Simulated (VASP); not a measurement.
# ZnAg (Pm-3m) in VASP: single point with r2SCAN

Aim: the single point of ZnAg with r2SCAN.

Everything below comes from runs of VASP 6.6.1. Logs are shortened: lines on timing, memory, paths and dates and some standing lists are left out, and cuts for length are marked.

## 1. The crystal as given

The structure is cubic, space group Pm-3m (No. 221). Conventional cell: a = 3.156 Å, b = 3.156 Å, c = 3.156 Å, α = 90.00°, β = 90.00°, γ = 90.00°. Zn (site symmetry m-3m) is surrounded by 8 Ag at 2.73 Å. Around Ag (site symmetry m-3m) lie 8 Zn at 2.73 Å.

## 2. Single point, r2SCAN

POSCAR reads:

```
ZnAg
1.0
    3.1560000000      0.0000000000      0.0000000000
    0.0000000000      3.1560000000      0.0000000000
    0.0000000000      0.0000000000      3.1560000000
Zn Ag
1 1
Direct
    0.5000000000      0.5000000000      0.5000000000
    0.0000000000      0.0000000000      0.0000000000
```

INCAR.step1 reads:

```
SYSTEM = ZnAg
  PREC = Accurate
  ENCUT = 520
  ISMEAR = -1
  SIGMA = 0.03
  LREAL = .FALSE.
  LASPH = .TRUE.
  NELM = 100
  NBANDS = 18
  GGA = PE
  ALGO = Normal
  EDIFF = 1E-4
  LWAVE = .TRUE.
  LCHARG = .FALSE.
```

INCAR.step2 reads:

```
SYSTEM = ZnAg
  PREC = Accurate
  ENCUT = 520
  EDIFF = 1E-7
  ISMEAR = -1
  SIGMA = 0.03
  LREAL = .FALSE.
  LASPH = .TRUE.
  NELM = 100
  ALGO = Normal
  ISIF = 2
  LWAVE = .FALSE.
  LCHARG = .FALSE.
  METAGGA = R2SCAN
  LMIXTAU = .TRUE.
  NBANDS = 18
  ISTART = 1
```

KPOINTS reads:

```
regular mesh
0
G
  10 10 10
  0 0 0
```

Potentials or basis: VASP PAW PBE potentials, release 64 (Zn, Ag).

Command:

```sh
$ cat potpaw_PBE.64/Zn/POTCAR potpaw_PBE.64/Ag/POTCAR > POTCAR
$ cp INCAR.step1 INCAR
$ mpirun -np 1 vasp_std > vasp.out
$ cp INCAR.step2 INCAR
$ mpirun -np 1 vasp_std > vasp.out
```

OUTCAR:

```text
SYSTEM = ZnAg
   PREC = Accurate
   ENCUT = 520
   EDIFF = 1E-7
   ISMEAR = -1
   LREAL = .FALSE.
   LASPH = .TRUE.
   NELM = 100
   ISIF = 2
   METAGGA = R2SCAN
   ISTART = 1

 ion  position               nearest neighbor table
   1  0.500  0.500  0.500-   2 2.73   2 2.73   2 2.73   2 2.73   2 2.73   2 2.73   2 2.73   2 2.73

   2  0.000  0.000  0.000-   1 2.73   1 2.73   1 2.73   1 2.73   1 2.73   1 2.73   1 2.73   1 2.73

  LATTYP: Found a simple cubic cell.
 ALAT       =     3.1560000000

  Lattice vectors:

 A1 = (   3.1560000000,   0.0000000000,   0.0000000000)
 A2 = (   0.0000000000,   3.1560000000,   0.0000000000)
 A3 = (   0.0000000000,   0.0000000000,   3.1560000000)

Analysis of symmetry for initial positions (statically):
=====================================================================
 Subroutine PRICEL returns:
 Original cell was already a primitive cell.

 Routine SETGRP: Setting up the symmetry group for a
 simple cubic supercell.

 Subroutine GETGRP returns: Found 48 space group operations
 (whereof 48 operations were pure point group operations)
 out of a pool of 48 trial point group operations.

The static configuration has the point symmetry O_h .

Analysis of symmetry for dynamics (positions and initial velocities):
=====================================================================
 Subroutine PRICEL returns:
 Original cell was already a primitive cell.

 Routine SETGRP: Setting up the symmetry group for a
 simple cubic supercell.

 Subroutine GETGRP returns: Found 48 space group operations
 (whereof 48 operations were pure point group operations)
 out of a pool of 48 trial point group operations.

The dynamic configuration has the point symmetry O_h .

 Subroutine INISYM returns: Found 48 space group operations
 (whereof 48 operations are pure point group operations),
 and found     1 'primitive' translations

----------------------------------------------------------------------------------------

                                     Primitive cell

  volume of cell :      31.4348

  direct lattice vectors                    reciprocal lattice vectors
     3.156000000  0.000000000  0.000000000     0.316856781  0.000000000  0.000000000
     0.000000000  3.156000000  0.000000000     0.000000000  0.316856781  0.000000000
     0.000000000  0.000000000  3.156000000     0.000000000  0.000000000  0.316856781

  length of vectors
     3.156000000  3.156000000  3.156000000     0.316856781  0.316856781  0.316856781

  position of ions in fractional coordinates (direct lattice)
     0.500000000  0.500000000  0.500000000
     0.000000000  0.000000000  0.000000000

  ion indices of the primitive-cell ions
   primitive index   ion index
                 1           1
                 2           2

----------------------------------------------------------------------------------------

 KPOINTS: regular mesh

Automatic generation of k-mesh.
 Grid dimensions read from file:
 generate k-points for:   10   10   10

 Generating k-lattice:

  Cartesian coordinates                     Fractional coordinates (reciprocal lattice)
     0.031685678  0.000000000  0.000000000     0.100000000  0.000000000  0.000000000
     0.000000000  0.031685678  0.000000000     0.000000000  0.100000000  0.000000000
     0.000000000  0.000000000  0.031685678     0.000000000  0.000000000  0.100000000

  Length of vectors
     0.031685678  0.031685678  0.031685678

  Shift w.r.t. Gamma in fractional coordinates (k-lattice)
     0.000000000  0.000000000  0.000000000

 Subroutine IBZKPT returns following result:
 ===========================================

 Found     56 irreducible k-points:

 Following reciprocal coordinates:
            Coordinates               Weight
  0.000000  0.000000  0.000000      1.000000
  0.100000  0.000000  0.000000      6.000000
  0.200000  0.000000  0.000000      6.000000
  0.300000  0.000000  0.000000      6.000000
  0.400000  0.000000  0.000000      6.000000
  0.500000  0.000000  0.000000      3.000000
[... 16 lines left out ...]
  0.200000  0.100000  0.100000     24.000000
  0.300000  0.100000  0.100000     24.000000
 [... further k-points ...]
   k-points           NKPTS =     56   k-points in BZ     NKDIM =     56   number of bands    NBANDS=     18
   number of dos      NEDOS =    301   number of ions     NIONS =      2
   total plane-waves  NPLWV =  13824
   dimension x,y,z NGX =    24 NGY =   24 NGZ =   24
   dimension x,y,z NGXF=    48 NGYF=   48 NGZF=   48
   ions per type =               1   1
   NGX,Y,Z   is equivalent  to a cutoff of  12.64, 12.64, 12.64 a.u.
   NGXF,Y,Z  is equivalent  to a cutoff of  25.28, 25.28, 25.28 a.u.
 SYSTEM =  ZnAg
   PREC   = accura    normal or accurate (medium, high low for compatibility)
   ISTART =      1    job   : 0-new  1-cont  2-samecut
   ICHARG =      0    charge: 1-file 2-atom 10-const
   ISPIN  =      1    spin polarized calculation?
   LNONCOLLINEAR =      F non collinear calculations
   LSORBIT =      F    spin-orbit coupling
   LASPH  =      T    aspherical Exc in radial PAW
   ENCUT  =  520.0 eV  38.22 Ry    6.18 a.u.   5.87  5.87  5.87*2*pi/ulx,y,z
   NELM   =    100;   NELMIN=  2; NELMDL=  0     # of ELM steps
   EDIFF  = 0.1E-06   stopping-criterion for ELM
   LREAL  =      F    real-space projection
   EDIFFG = 0.1E-05   stopping-criterion for IOM
   NSW    =      0    number of steps for IOM
   IBRION =     -1    ionic relax: 0-MD 1-quasi-New 2-CG
   NFREE  =      0    steps in history (QN), initial steepest desc. (CG)
   ISIF   =      2    stress and relaxation
   ISYM   =      2    0-nonsym 1-usesym 2-fastsym
   POTIM  = 0.5000    time-step for ionic-motion
   TEBEG  =    0.0;   TEEND  =   0.0 temperature during run
   PSTRESS=    0.0 pullay stress
   NELECT =      23.0000    total number of electrons
   NUPDOWN=      -1.0000    fix difference up-down
   EMIN   =  10.00;   EMAX   =-10.00  energy-range for DOS
   EFERMI =   0.00;   METHOD = LEGACY
   ISMEAR =    -1;   SIGMA  =   0.03  broadening in eV -4-tet -1-fermi 0-gaus
   EFERMI_NEDOS =   21; number of points for ismear=-14 and -15
   IALGO  =     38    algorithm
   IMIX   =      4    mixing-type and parameters
     AMIX     =   0.40;   BMIX     =  1.00
     AMIX_MAG =   1.60;   BMIX_MAG =  1.00
  volume/ion in A,a.u.               =      15.72       106.07
  Fermi-wavevector in a.u.,A,eV,Ry     =   1.475187  2.787699 29.608687  2.176177
  Thomas-Fermi vector in A             =   2.589867
   LORBIT       =      0    0 simple, 1 ext, 2 COOP (PROOUT), +10 PAW based schemes
   METAGGA = R2SCAN    functional components
   LHFCALC =     F    Hartree Fock is set to
   AEXX    =    0.0000 exact exchange contribution
   IVDW    =     0    specifies the selected vdW correction
   LEPSILON=     F    determine dielectric tensor
   LRPA    =     F    only Hartree local field effects (RPA)
 non-spin polarized calculation
  energy-cutoff  :      520.00
  volume of cell :       31.43
 maximum number of plane-waves:       870
 NGX is ok and might be reduce to    24
   NGX = 11   NGY = 11   NGZ = 11

 number of electron      23.0000018 magnetization

 Free energy of the ion-electron system (eV)
  ---------------------------------------------------
  ext. energy  EPLUGINS =         0.00000000
  ---------------------------------------------------
  free energy    TOTEN  =       -30.31365947 eV

  energy without entropy =      -30.31145784  energy(sigma->0) =      -30.31255865

 E-fermi :   6.3384     XC(G=0): -13.0705

 val. band max:        6.2846087078   @ k =   0.3000   0.1000   0.0000
 cond. band min:       6.4273738758   @ k =   0.5000   0.4000   0.3000
 fundamental gap:      0.1427651680
 Fermi energy:         6.3384166336

 k-point     1 :       0.0000    0.0000    0.0000
  band No.  band energies     occupation
      1      -3.5465      2.00000
      2      -2.0291      2.00000
      3      -2.0291      2.00000
      4      -1.4134      2.00000
      5      -1.4134      2.00000
      6      -1.4134      2.00000
[... 10 lines left out ...]
     17      17.5882      0.00000
     18      26.3957      0.00000

 k-point     2 :       0.1000    0.0000    0.0000
  band No.  band energies     occupation
      1      -3.3748      2.00000
      2      -1.9977      2.00000
      3      -1.9840      2.00000
      4      -1.4164      2.00000
      5      -1.4164      2.00000
      6      -1.4008      2.00000
[... 10 lines left out ...]
     17      19.0747      0.00000
     18      25.6159      0.00000

 k-point     3 :       0.2000    0.0000    0.0000
  band No.  band energies     occupation
      1      -2.8777      2.00000
      2      -1.9122      2.00000
      3      -1.8606      2.00000
      4      -1.4236      2.00000
      5      -1.4236      2.00000
      6      -1.3675      2.00000
[... 10 lines left out ...]
     17      22.1810      0.00000
     18      24.3018      0.00000

 k-point     4 :       0.3000    0.0000    0.0000
  band No.  band energies     occupation
      1      -2.1595      2.00000
      2      -1.7986      2.00000
      3      -1.6466      2.00000
      4      -1.4305      2.00000
      5      -1.4305      2.00000
      6      -1.3252      2.00000
[... 375 lines left out ...]
      4      -1.4433      2.00000
      5      -1.4433      2.00000
      6      -1.3517      2.00000
[... 10 lines left out ...]
     17      19.4576      0.00000
     18      24.0436      0.00000

 k-point    23 :       0.2000    0.1000    0.1000
  band No.  band energies     occupation
      1      -2.5832      2.00000
      2      -1.8494      2.00000
      3      -1.8015      2.00000
      4      -1.4632      2.00000
      5      -1.4553      2.00000
      6      -1.3250      2.00000
[... 10 lines left out ...]
     17      22.0871      0.00000
     18      22.0975      0.00000

 k-point    24 :       0.3000    0.1000    0.1000
  band No.  band energies     occupation
      1      -2.0021      2.00000
      2      -1.7570      2.00000
      3      -1.6405      2.00000
      4      -1.4696      2.00000
      5      -1.4049      2.00000
      6      -1.2578      2.00000
[... 10 lines left out ...]
     17      20.0330      0.00000
     18      20.6802      0.00000

 [... further k-points ...]
[... 5 lines left out ...]
  --------------------------------------------------------------------------------------
  -------------------------------------------------------------------------------------
  Total       -0.2575289     -0.2575289     -0.2575289      0.0000000     -0.0000000     -0.0000000
  in kB      -13.1257941    -13.1257941    -13.1257941      0.0000000     -0.0000000     -0.0000000
  external PRESSURE =     -13.1257941 kB  Pullay stress =       0.0000000 kB

 VOLUME and BASIS-vectors are now :
 -----------------------------------------------------------------------------
  energy-cutoff  :      520.00
  volume of cell :       31.43
      direct lattice vectors                 reciprocal lattice vectors
     3.156000000  0.000000000  0.000000000     0.316856781  0.000000000  0.000000000
     0.000000000  3.156000000  0.000000000     0.000000000  0.316856781  0.000000000
     0.000000000  0.000000000  3.156000000     0.000000000  0.000000000  0.316856781

 POSITION                                       TOTAL-FORCE (eV/Angst)
 -----------------------------------------------------------------------------------
      1.57800      1.57800      1.57800         0.000000      0.000000      0.000000
      0.00000      0.00000      0.00000         0.000000      0.000000      0.000000
 -----------------------------------------------------------------------------------
    total drift:                                0.000000      0.000000     -0.000000

  FREE ENERGIE OF THE ION-ELECTRON SYSTEM (eV)
  ---------------------------------------------------
  free  energy   TOTEN  =       -30.3136594711 eV

  energy  without entropy=      -30.3114578384  energy(sigma->0) =      -30.31255865
```

It took 44 s on 1 thread of Intel Xeon Platinum 8488C (Sapphire Rapids), shared host; peak memory 0.16 GiB.

Results:

| Property | Result |
| --- | --- |
| Free energy | -30.3137 eV |
| Pressure | -1.3 GPa |
| Band gap on the k mesh | none (metal or under the smearing width) |

Caveat: the PAW data sets were made with another functional, which shifts forces and pressure a little.
